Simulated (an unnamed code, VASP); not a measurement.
# SiO2 (P3_121) in two plane-wave programs, part 2 of 2

Aim: how closely do two programs agree when they are given the same cell, functional and k mesh? The cell is taken from a series of runs on this material, whose earlier steps may have relaxed, scaled, displaced or heated it; both programs get it as it stands.

VASP 6.6.1 and the unnamed code.

So far. Step 3 (VASP: single point, PBEsol, pair 1): The run ends at a pressure of 0.49 GPa, with forces up to 0.017 eV/Å.

### 5. VASP: single point, PBEsol, pair 2

Level of this step: PBEsol; plane waves and PAW (Si, O) (VASP).

A single point takes one fixed geometry, so differences don't come from the geometry; what else differs is listed under the comparison.

File INCAR:

```
SYSTEM = SiO2
PREC = Accurate
ENCUT = 520
EDIFF = 1E-06
NELM = 120
ISMEAR = -1
SIGMA = 0.01
LREAL = .FALSE.
ALGO = Normal
GGA = PS
NBANDS = 33
LORBIT = 11
LWAVE = .FALSE.
LCHARG = .FALSE.
ISIF = 2
LASPH = .TRUE.
GGA_COMPAT = .FALSE.
EFERMI = MIDGAP
KPAR = 8
```

File POSCAR:

```
SiO2
1.0
    4.9484030706      0.0000000000      0.0000000000
   -2.4742015353      4.2854427673      0.0000000000
    0.0000000000      0.0000000000      5.4413215915
Si O
3 6
Direct
    0.5297200000      0.5297200000      1.0000000000
    0.0000000000      0.4702800000      0.6666666667
    0.4702800000      0.0000000000      0.3333333333
    0.2670833333      0.4124866667      0.7853866667
    0.5875133333      0.8545966667      0.1187200000
    0.1454033333      0.7329166667      0.4520533333
    0.4124866667      0.2670833333      0.2146133333
    0.7329166667      0.1454033333      0.5479466667
    0.8545966667      0.5875133333      0.8812800000
```

File KPOINTS:

```
Automatic mesh
0
Gamma
7 7 5
0 0 0
```

PAW data sets: Si and O (PBE family, release 64).

On the command line:

```bash
mpirun -np 8 vasp_std
```

Numbers of over 12 decimals in the logs are rounded to 6 here.

The program printed:

```text
[banner, memory and clock lines left out]
running    8 mpi-ranks, on    1 nodes
[...]
[... a notice as in an earlier step ...]

 [... a notice as in an earlier step ...]

 LDA part: xc-table for (Slater+PW92), standard interpolation
 POSCAR, INCAR and KPOINTS ok, starting setup
[...]
entering main loop
       N       E                     dE             d eps       ncg     rms          rms(c)
DAV:   1     0.274110246100E+03    0.27411E+03   -0.25136E+04  2120   0.134E+03
DAV:   2    -0.641866670316E+02   -0.33830E+03   -0.32721E+03  2740   0.306E+02
DAV:   3    -0.824326253185E+02   -0.18246E+02   -0.18168E+02  2680   0.755E+01
DAV:   4    -0.826349401809E+02   -0.20231E+00   -0.20210E+00  2640   0.890E+00
[...]
DAV:  12    -0.740085778946E+02   -0.30100E-05   -0.37018E-05  2664   0.360E-02    0.165E-02
DAV:  13    -0.740085813230E+02   -0.34284E-05   -0.16041E-05  2616   0.209E-02    0.379E-03
DAV:  14    -0.740085818358E+02   -0.51273E-06   -0.58537E-07  1904   0.446E-03
   1 F= -.74008582E+02 E0= -.74008582E+02  d E =0.000000E+00
```

Parts of OUTCAR (step 5):

```text
  Total        0.3467936      0.3467936      0.3656663      0.0000000     -0.0000000      0.0000000
  in kB        4.8152246      4.8152246      5.0772705      0.0000000     -0.0000000      0.0000000
  external PRESSURE =       4.9025732 kB  Pullay stress =       0.0000000 kB

 POSITION                                       TOTAL-FORCE (eV/Angst)
 -----------------------------------------------------------------------------------
      1.31063      2.27008      0.00000         0.007453      0.012909      0.000000
     -1.16357      2.01536      3.62755         0.007453     -0.012909      0.000000
      2.32713      0.00000      1.81377        -0.014906      0.000000     -0.000000
      0.30106      1.76769      4.27354         0.012092     -0.005489     -0.004829
      0.79281      3.66233      0.64599        -0.001292      0.013217     -0.004829
     -1.09387      3.14087      2.45977        -0.010800     -0.007727     -0.004829
      1.38033      1.14457      1.16778        -0.010800      0.007727      0.004829
      3.26701      0.62312      2.98155        -0.001292     -0.013217      0.004829
      2.77526      2.51775      4.79533         0.012092      0.005489      0.004829
 -----------------------------------------------------------------------------------
    total drift:                               -0.000016     -0.000029      0.000000

  FREE ENERGIE OF THE ION-ELECTRON SYSTEM (eV)
  ---------------------------------------------------
  free  energy   TOTEN  =       -74.0085818358 eV

  energy  without entropy=      -74.0085818358  energy(sigma->0) =      -74.00858184

[... 3 further parts left out ...]
[key lines of the parts left out:]
E-fermi :   3.7190
```

The run ends at a pressure of 0.49 GPa, with forces up to 0.015 eV/Å.

### 6. The unnamed code: single point, PBEsol, pair 2

The same cell, functional, mesh and smearing now go to the unnamed code.

The cell is taken from a series of runs on this material, whose earlier steps may have relaxed, scaled, displaced or heated it; both programs get it as it stands.

File input.yaml:

```yaml
crystal:
  lattice:
    - [4.9484030706, 0.0, 0.0]
    - [-2.4742015353, 4.2854427673, 0.0]
    - [0.0, 0.0, 5.4413215915]
  atoms:
    - { symbol: Si, position: [0.5297160375, 0.5297160375, 0.0] }
    - { symbol: Si, position: [0.0, 0.4702839625, 0.6666666667] }
    - { symbol: Si, position: [0.4702839625, 0.0, 0.3333333333] }
    - { symbol: O, position: [0.2670834984, 0.4124860174, 0.7853875589] }
    - { symbol: O, position: [0.5875139826, 0.854597481, 0.1187208922] }
    - { symbol: O, position: [0.145402519, 0.7329165016, 0.4520542255] }
    - { symbol: O, position: [0.4124860174, 0.2670834984, 0.2146124411] }
    - { symbol: O, position: [0.7329165016, 0.145402519, 0.5479457745] }
    - { symbol: O, position: [0.854597481, 0.5875139826, 0.8812791078] }
basis:
  ecutwfc: 420
  xc_grid: 2
hamiltonian:
  xc: pbesol
  pseudopotentials: { kind: paw, paw: { folder: soft_1 }, xc_functional: pbe }
kpoints:
  mp_grid: { grid: [7, 7, 5] }
scf:
  occupations: { method: fermi_dirac, width: 0.01 }
  max_iter: 100
  lower_state_search: "off"
checkpoint:
  write: "../dense.run"
  compress: false
  write_wavefunctions: false
  write_every: 100000
```

On the command line:

```bash
dft run input.yaml --threads 32 --pin off --max-ram 84787MiB --backend cpu --events-out ev --progress --plain --runs-dir out
```

The program printed:

```text
[...]
Crystal: 9 atoms, lattice volume = 115.389 Å³
Basis set: ecut = 420 eV, 2221 PW (Γ), exchange–correlation on 72×72×80 points (8 copies of the dense FFT grid, shifted against one another)
Bands: 33, of which v1, the nominal top of the filled ones, is band 24 counted from 1 (23 counted from 0)
Symmetry: 6 space group operations
[...]
k-points: 32 of 245 (time reversal used)
[...]
SCF iter   6: F=—  HF=-5239.876978 eV  |Δ(HF+E_count)|=   2.80e-4  Δρ=8.96e-5  dr2=1.41e-5  Hψ=1818
[...]
SCF iter   8: F=-5239.876986 eV  HF=-5239.876986 eV  |Δ(HF+E_count)|=   7.15e-7  Δρ=3.06e-6  dr2=1.18e-8  Hψ=2488
SCF 1 converged in 8 iterations: F = -5239.876986 eV  dr2 = 1.18e-8
[...]
SCF converged after 8 iterations
Free energy (F): -5239.876986 eV
[...]
Internal energy: -5239.876986 eV  (E = F + TS)
E sigma→0 (E₀):  -5239.876986 eV
Fermi energy:    5.114849 eV
[...]
```

Elapsed: 1.3 s, on 32 threads of Arm Neoverse V2, shared host; peak memory 0.37 GiB.

### 7. Differences

What differs besides the data sets and the points named for the pairs above, as far as they apply: the cutoff is 420 eV in the unnamed code and 520 eV in VASP. Total energies have different zeros and are not compared.

Both answers:

```
              quantity  unnamed  VASP  difference
gap on the k mesh (eV)   5.729  5.726      +0.003
```

A gap on the mesh is an upper bound, since the band edges may lie between its points.

### 8. The unnamed code: single point, PBEsol, pair 3

With cell and atoms fixed, the geometry can't cause a difference; cores, projectors, grids and the points listed under the comparison can. This pair takes another composition, Si24O47, with 71 atoms.

The cell is taken from a series of runs on this material, whose earlier steps may have relaxed, scaled, displaced or heated it; both programs get it as it stands.

File input.yaml:

```yaml
crystal:
  checkpoint: "../qp1_M1.relax.run"
  host: checkpoint
total_charge: 1
basis:
  ecutwfc: 600
  xc_grid: 2
hamiltonian:
  xc: pbesol
  pseudopotentials: { kind: paw, paw: { folder: soft_1 }, xc_functional: pbe }
kpoints:
  mp_grid: { grid: [1, 1, 1], shift: [0.25, 0.25, 0.25] }
magnetization:
  spin_polarized: true
  initial_magnetization: 1
  spin_locking: { lock_magnetization: hard }
scf:
  occupations: { method: fixed }
  max_iter: 100
output:
  forces: true
  charged_corrections:
    epsilon: [2.49, 2.49, 2.52]
    static_epsilon: [4.63, 4.63, 4.85]
    defect_position: [0.293757, 0.427298, 0.55936]
  eigenvalues: true
checkpoint:
  write: "../qp1_M1.e600.run"
  compress: false
  write_wavefunctions: false
  write_every: 100000
```

On the command line:

```bash
dft run input.yaml --threads 32 --pin off --max-ram 84787MiB --backend cuda --events-out ev --progress --plain --runs-dir out --max-vram 78GiB
```

The program printed:

```text
crystal.checkpoint: the structure is that of <dir>, a `relax` run, at its step 9: its result, under pbesol at a charge of 1 e; 71 atoms read, 0 with a starting moment; no density is read with it (checkpoint.read); crystal.structure_sha256 for this input is
[...]
E_corr1          = +0.838555  (monopole, q²α_M/2ε̄L, of the cell on which ε is isotropic)
  F Makov-Payne    = n/a  (the rows are of the electrons' constant alone; dft place-levels tells what screens the charge)
  no potential alignment in this run, which stands beside a crystal: run the host's input off dft write-host-input, and read the two finished runs by dft place-levels (neither reads a slab, a wire or a sheet, whose cell leaves a vacuum)
--- Band table (eV) ---
[...]
[key lines of the parts left out:]
SCF converged after 11 iterations
Magnetization: 1.0000 μB (189.0000 up, 188.0000 down)
Free energy (F): -41358.613296 eV
Fermi energy:    2.794574 (↑ 2.794574, ↓ 2.176250) eV
```

It took 2.2 s on 1 × NVIDIA GB200 (shared by up to 2 runs) with 32 threads of Arm Neoverse V2, shared host; peak memory 1.1 GiB.

### 9. VASP: single point, PBEsol, pair 3

The same cell, functional and mesh now go to VASP, with its own data sets.

File INCAR:

```
SYSTEM = Si24O47
PREC = Accurate
ENCUT = 520
EDIFF = 1E-06
NELM = 200
ISMEAR = 0
SIGMA = 0.01
LREAL = Auto
ALGO = Normal
GGA = PS
NELECT = 377
NBANDS = 240
ISPIN = 2
MAGMOM = -0 0 0 0.03 0 0 0 -0 0 0 0 0.03 0 0 0 -0 0 0 0 -0 0 0 0 0 0.05 0 0 0 0 0.02 -0 0.05 0.04 -0 0 0 0 0 0 0 -0 0 0 0 0.04 0.03 0 0 0 0 0 0 -0 0 0 0 0 0 0 0 0 0 0 0 0 0 0 0 0 0 0
LORBIT = 11
LWAVE = .FALSE.
LCHARG = .FALSE.
ISIF = 2
ISYM = 0
NUPDOWN = 1
LASPH = .TRUE.
GGA_COMPAT = .FALSE.
NCORE = 2
```

File POSCAR:

```
Si24O47
1.0
    9.8968061413      0.0000000000      0.0000000000
   -4.9484030706      8.5708855347      0.0000000000
    0.0000000000      0.0000000000     10.8826431829
Si O
24 47
Direct
    0.2634000000      0.2630500000      0.0015500000
    0.9935400000      0.2424400000      0.3340100000
    0.2315100000      0.9977800000      0.1667700000
    0.2615800000      0.2576700000      0.5037900000
    0.9972100000      0.2281900000      0.8339500000
    0.2356000000      0.9912000000      0.6728500000
    0.2653600000      0.7653800000      0.9992500000
    0.9978000000      0.7331400000      0.3330100000
    0.2373300000      0.5023100000      0.1664700000
    0.2689700000      0.7604000000      0.4923800000
    0.9970800000      0.7333400000      0.8368200000
    0.2371600000      0.4893200000      0.6679800000
    0.7697000000      0.2715400000      0.9978600000
    0.4947800000      0.2387000000      0.3332000000
    0.7416900000      0.0051400000      0.1639700000
    0.7561500000      0.2655200000      0.5028700000
    0.5001400000      0.2361500000      0.8352100000
    0.7338600000      0.9986100000      0.6654400000
    0.7660500000      0.7661900000      0.0022100000
    0.5059700000      0.7403400000      0.3280400000
    0.7342300000      0.5012900000      0.1665300000
    0.7664900000      0.7672300000      0.4999400000
    0.5031600000      0.7335300000      0.8310900000
    0.7301300000      0.5021100000      0.6692800000
    0.1271600000      0.2228600000      0.4077000000
    0.2925700000      0.4261300000      0.0596000000
    0.0745600000      0.3705900000      0.2267800000
    0.2015100000      0.1306000000      0.1076200000
    0.3555600000      0.0755100000      0.2797400000
    0.4253500000      0.3088600000      0.4388900000
    0.1332500000      0.2042400000      0.8926500000
    0.0741900000      0.3518600000      0.7175100000
    0.2109800000      0.1272600000      0.6075400000
    0.3686500000      0.0710800000      0.7768900000
    0.4259800000      0.2914700000      0.9433200000
    0.1341500000      0.7062000000      0.3899000000
    0.2966600000      0.9280200000      0.0613000000
    0.0687900000      0.8623400000      0.2241900000
    0.2083700000      0.6352600000      0.1068900000
    0.3688500000      0.5754800000      0.2740500000
    0.4348900000      0.8057400000      0.4320800000
    0.1337700000      0.7057700000      0.8915500000
    0.2886700000      0.9073400000      0.5713300000
    0.0692900000      0.8669000000      0.7307000000
    0.2172300000      0.6072400000      0.5813300000
    0.3726700000      0.5652900000      0.7686900000
    0.4233600000      0.7877800000      0.9348700000
    0.6187000000      0.2033500000      0.4006500000
    0.7959400000      0.4325600000      0.0581600000
    0.5709100000      0.3648600000      0.2238100000
    0.7160800000      0.1411200000      0.1055500000
    0.8698600000      0.0761200000      0.2745700000
    0.9161500000      0.3004400000      0.4359900000
    0.6371800000      0.2110200000      0.8915100000
    0.7877400000      0.4281800000      0.5626600000
    0.5661300000      0.3680200000      0.7274100000
    0.7063000000      0.1344500000      0.6095000000
    0.8608700000      0.0671200000      0.7766300000
    0.9316900000      0.3019900000      0.9342300000
    0.6359500000      0.7094900000      0.3918400000
    0.8003900000      0.9325900000      0.0569800000
    0.5780100000      0.8686700000      0.2192200000
    0.7039600000      0.6355900000      0.1102200000
    0.8622400000      0.5701000000      0.2763700000
    0.9289900000      0.7932100000      0.4425500000
    0.6363200000      0.7071900000      0.8928300000
    0.7976800000      0.9315100000      0.5577600000
    0.5704700000      0.8601300000      0.7207400000
    0.7027000000      0.6362300000      0.6084300000
    0.8623000000      0.5727300000      0.7761300000
    0.9285100000      0.7918100000      0.9462500000
```

File KPOINTS:

```
Points of the shifted mesh
1
Reciprocal
 0.2500000000  0.2500000000  0.2500000000 1
```

On the command line:

```bash
mpirun -np 8 vasp_std
```

The program printed:

```text
[banner, memory and clock lines left out]
running    8 mpi-ranks, on    1 nodes
[...]
[... a notice as in an earlier step ...]

 LDA part: xc-table for (Slater+PW92), standard interpolation
 POSCAR, INCAR and KPOINTS ok, starting setup
[...]
entering main loop
       N       E                     dE             d eps       ncg     rms          rms(c)
DAV:   1     0.240312204677E+04    0.24031E+04   -0.19732E+05   976   0.145E+03
DAV:   2    -0.448834787315E+03   -0.28520E+04   -0.27894E+04  1152   0.336E+02
DAV:   3    -0.647413953220E+03   -0.19858E+03   -0.19760E+03  1168   0.941E+01
DAV:   4    -0.650549372214E+03   -0.31354E+01   -0.31252E+01  1160   0.126E+01
DAV:   5    -0.650618667621E+03   -0.69295E-01   -0.69205E-01  1168   0.175E+00BRMIX: very serious problems
 the old and the new charge density differ
 old charge density:   378.00000 new  377.00000
    0.686E+01
DAV:   6    -0.583954622553E+03    0.66664E+02   -0.28418E+02  1088   0.327E+01    0.331E+01
DAV:   7    -0.583399087150E+03    0.55554E+00   -0.75445E+00  1192   0.545E+00    0.122E+01
DAV:   8    -0.583159683115E+03    0.23940E+00   -0.49782E-01  1152   0.213E+00    0.467E+00
DAV:   9    -0.583170404431E+03   -0.10721E-01   -0.11443E-01  1152   0.976E-01    0.169E+00
[...]
DAV:  16    -0.583191382832E+03    0.19207E-05   -0.45789E-05  1240   0.261E-02    0.786E-03
DAV:  17    -0.583191383744E+03   -0.91192E-06   -0.16810E-05  1160   0.137E-02    0.872E-03
DAV:  18    -0.583191383313E+03    0.43063E-06   -0.17658E-06   832   0.371E-03
   1 F= -.58319138E+03 E0= -.58319138E+03  d E =-.519904E-21  mag=     1.0000
```

Hardware: 8 MPI ranks of AMD EPYC 7R43 (Zen 3), shared host.

Parts of OUTCAR (step 9):

```text
  Total       -4.3716173     -8.7860823     -6.7647750      1.5766239     -3.5890910      0.3357600
  in kB       -7.5874803    -15.2493279    -11.7411001      2.7364249     -6.2293095      0.5827528
  external PRESSURE =     -11.5259694 kB  Pullay stress =       0.0000000 kB

 POSITION                                       TOTAL-FORCE (eV/Angst)
 -----------------------------------------------------------------------------------
      1.30514      2.25457      0.01687         0.007852      0.017186     -0.003440
      8.63318      2.07793      3.63491         0.029289     -0.007369      0.021357
     -2.64621      8.55186      1.81490        -0.012584      0.001197     -0.001210
      1.31375      2.20846      5.48257        -0.036658      0.053292      0.056829
      8.74002      1.95579      9.07558         0.011277     -0.007451     -0.014413
     -2.57317      8.49546      7.32239        -0.017139      0.018637     -0.019304
     -1.16119      6.55998     10.87448         0.011299      0.021809     -0.005628
      6.24716      6.28366      3.62403         0.020012     -0.016806      0.009315
     -0.13682      4.30524      1.81163        -0.018343     -0.002986      0.000372
     -1.10082      6.51730      5.35840         0.003488     -0.005085      0.020850
      6.23905      6.28537      9.10681         0.009244     -0.017700      0.000770
     -0.07423      4.19391      7.26939         0.018822     -0.040732     -0.054558
      6.27388      2.32734     10.85935         0.013242      0.019012     -0.001220
      3.71556      2.04587      3.62610        -0.007783     -0.003067      0.005754
[...]
-----------------------------------------------------------------------------------
    total drift:                                0.000457     -0.005649     -0.011380

  FREE ENERGIE OF THE ION-ELECTRON SYSTEM (eV)
  ---------------------------------------------------
  free  energy   TOTEN  =      -583.1913833129 eV

  energy  without entropy=     -583.1913833129  energy(sigma->0) =     -583.19138331

 magnetization (x)
# of ion       s       p       d       tot
------------------------------------------
    1       -0.000  -0.000   0.000  -0.000
    2        0.000   0.000   0.000   0.000
    3       -0.000   0.000   0.000   0.000
    4        0.035   0.064   0.000   0.099
    5        0.000   0.001   0.000   0.001
    6        0.001   0.002   0.000   0.004
    7       -0.000  -0.000   0.000  -0.000
    8       -0.000  -0.000   0.000  -0.000
    9        0.000   0.000   0.000   0.000
   10        0.000   0.001   0.000   0.001
   11        0.000   0.000   0.000   0.000
   12        0.028   0.052   0.000   0.080
   13        0.000   0.000   0.000   0.000
[...]
--------------------------------------------------
tot          0.094   0.375   0.000   0.469

[... 3 further parts left out ...]
[key lines of the parts left out:]
E-fermi :   0.9114
```

The run ends at a pressure of -1.15 GPa, with forces up to 0.086 eV/Å.

### 10. Side by side

What differs besides the data sets and the points named for the pairs above, as far as they apply: VASP starts from the moments at which the unnamed code ended; the cutoff is 600 eV in the unnamed code and 520 eV in VASP (PREC = Accurate, projectors in real space); site moments are counted in spheres of each program's own size. Total energies have different zeros and are not compared.

Compared:

```
                             quantity  unnamed  VASP  difference
total moment, fixed by the input (μB)    1.00  1.00        0.00
                   moment on Si4 (μB)    0.03  0.10       -0.07
                  moment on Si12 (μB)    0.03  0.08       -0.05
                   moment on O32 (μB)    0.05  0.06        0.00
                   moment on O25 (μB)    0.05  0.05        0.00
```

The largest component of a force difference here is 60 meV/Å. The cell carries a charge of +1 e against a uniform background, so its pressure also hangs on how the neutralising background is counted, and in a defect's cell a gap may be the spacing between its levels.

### 11. Outcome

| Item | Value |
| --- | --- |
| difference in gap on the k mesh (single point, PBEsol, pair 1) | 0.0032 eV |
| r.m.s. force difference (single point, PBEsol, pair 1) | 9.4 meV/Å |
| difference in gap on the k mesh (single point, PBEsol, pair 2) | 0.0030 eV |
| r.m.s. force difference (single point, PBEsol, pair 3) | 17 meV/Å |

**Reading.** The r.m.s. force difference is 17 meV/Å (single point, PBEsol, pair 3), beyond the 12 meV/Å picked in this series as the mark of a large difference. What causes the difference of the single point, PBEsol, pair 3 pair stays open here. 3 further pairs of this series are not shown here. How closely two codes agree says nothing of how well the functional describes the real material.

[Lines on the potential files, build, host, timing and source positions are cut from VASP's logs without a mark.]

[Logs are printed without paths, hosts, clocks, repeated set-up lines and the standing remarks that a program may print on its own settings, such as how far it seeks lower states.]

[Hosts, paths, dates, database ids (printed as entryN), source tags and the programs' standing remarks are cut or masked in the printed files.]

[VASP runs that did not converge can be left out without a line of their own.]
